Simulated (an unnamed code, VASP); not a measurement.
# ZnPt3 in VASP and in the unnamed code

Contents of INCAR:

```
  PREC = Accurate
  ENCUT = 520
  EDIFF = 1E-7
  ISMEAR = 0
  SIGMA = 0.15
  LREAL = F
  LASPH = T
  NELM = 100
  ALGO = Fast
  ISIF = 2
  LWAVE = F
  LCHARG = T
  GGA = PS
  LELF = T
  LVHAR = T
  NBANDS = 29
```

File KPOINTS:

```
regular mesh
0
Gamma
  12 12 12
```

File POSCAR:

```
ZnPt3
1.0
    4.0131424259      0.0000000000      0.0000000000
    0.0000000000      4.0131424259      0.0000000000
    0.0000000000      0.0000000000      3.8044590197
Zn Pt
1 3
Direct
    0.0000000000      0.0000000000      0.0000000000
    0.0000000000      0.5000000000      0.5000000000
    0.5000000000      0.0000000000      0.5000000000
    0.5000000000      0.5000000000      0.0000000000
```

Input for the unnamed code:

```yaml
crystal:
  lattice:
    - [4.0131424259, 0.0, 0.0]
    - [0.0, 4.0131424259, 0.0]
    - [0.0, 0.0, 3.8044590197]
  atoms:
    - { symbol: Zn, position: [0.0, 0.0, 0.0] }
    - { symbol: Pt, position: [0.0, 0.5, 0.5] }
    - { symbol: Pt, position: [0.5, 0.0, 0.5] }
    - { symbol: Pt, position: [0.5, 0.5, 0.0] }
basis:
  ecutwfc: 520.0
kpoints:
  mp_grid: { grid: [12, 12, 12] }
hamiltonian:
  xc: pbesol
scf:
  occupations: { method: gaussian, width: 0.15 }
output:
  forces: true
  stress: true
  eigenvalues: true
```

Alike in both runs: task single point; functional PBEsol; k mesh 12 × 12 × 12; occupations gaussian, width 0.15 eV; no spin polarisation.

|  | VASP | unnamed code |
| --- | --- | --- |
| version | VASP 6.6.1 | unnamed code |
| potentials or method | VASP PAW PBE potentials, release 64 (Zn, Pt), cutoff 520 eV | scalar-relativistic, plane waves, PAW |
| valence electrons in the cell | 42 | 66 |

VASP gave:

- gap on the k mesh at the Fermi level (eV): none
- pressure (GPa): -10.9
- traceless stress, the component that is largest in VASP (GPa): 2.52

Task: What did the unnamed code give for the same quantities?

Result: gap on the k mesh at the Fermi level (eV): none; pressure (GPa): -10.8; traceless stress, the component that is largest in VASP (GPa): 2.53.

VASP's potentials were made for PBE, not for PBEsol. A gap of «none» marks a metal or a gap that the smearing closes. The functional is the same, so the differences come from potentials, cutoffs and numerics. VASP's potentials hold 42 valence electrons a cell and the unnamed code's 66, so a difference there can come from the potentials and not from the codes.

Neither program's run includes spin-orbit coupling.

Cost of the runs:

- unnamed code: 12 s of wall time on 2 threads of an Arm Neoverse V2, started by `dft run input.yaml --threads 2 --pin off --max-ram 4096MiB --backend cpu --events-out ev --progress --plain --runs-dir out`.

Each time is that of a single run on a shared host, so it is rough. A time includes anything else that the run computed. The unnamed code was a development build. These times show the scale of the cost.
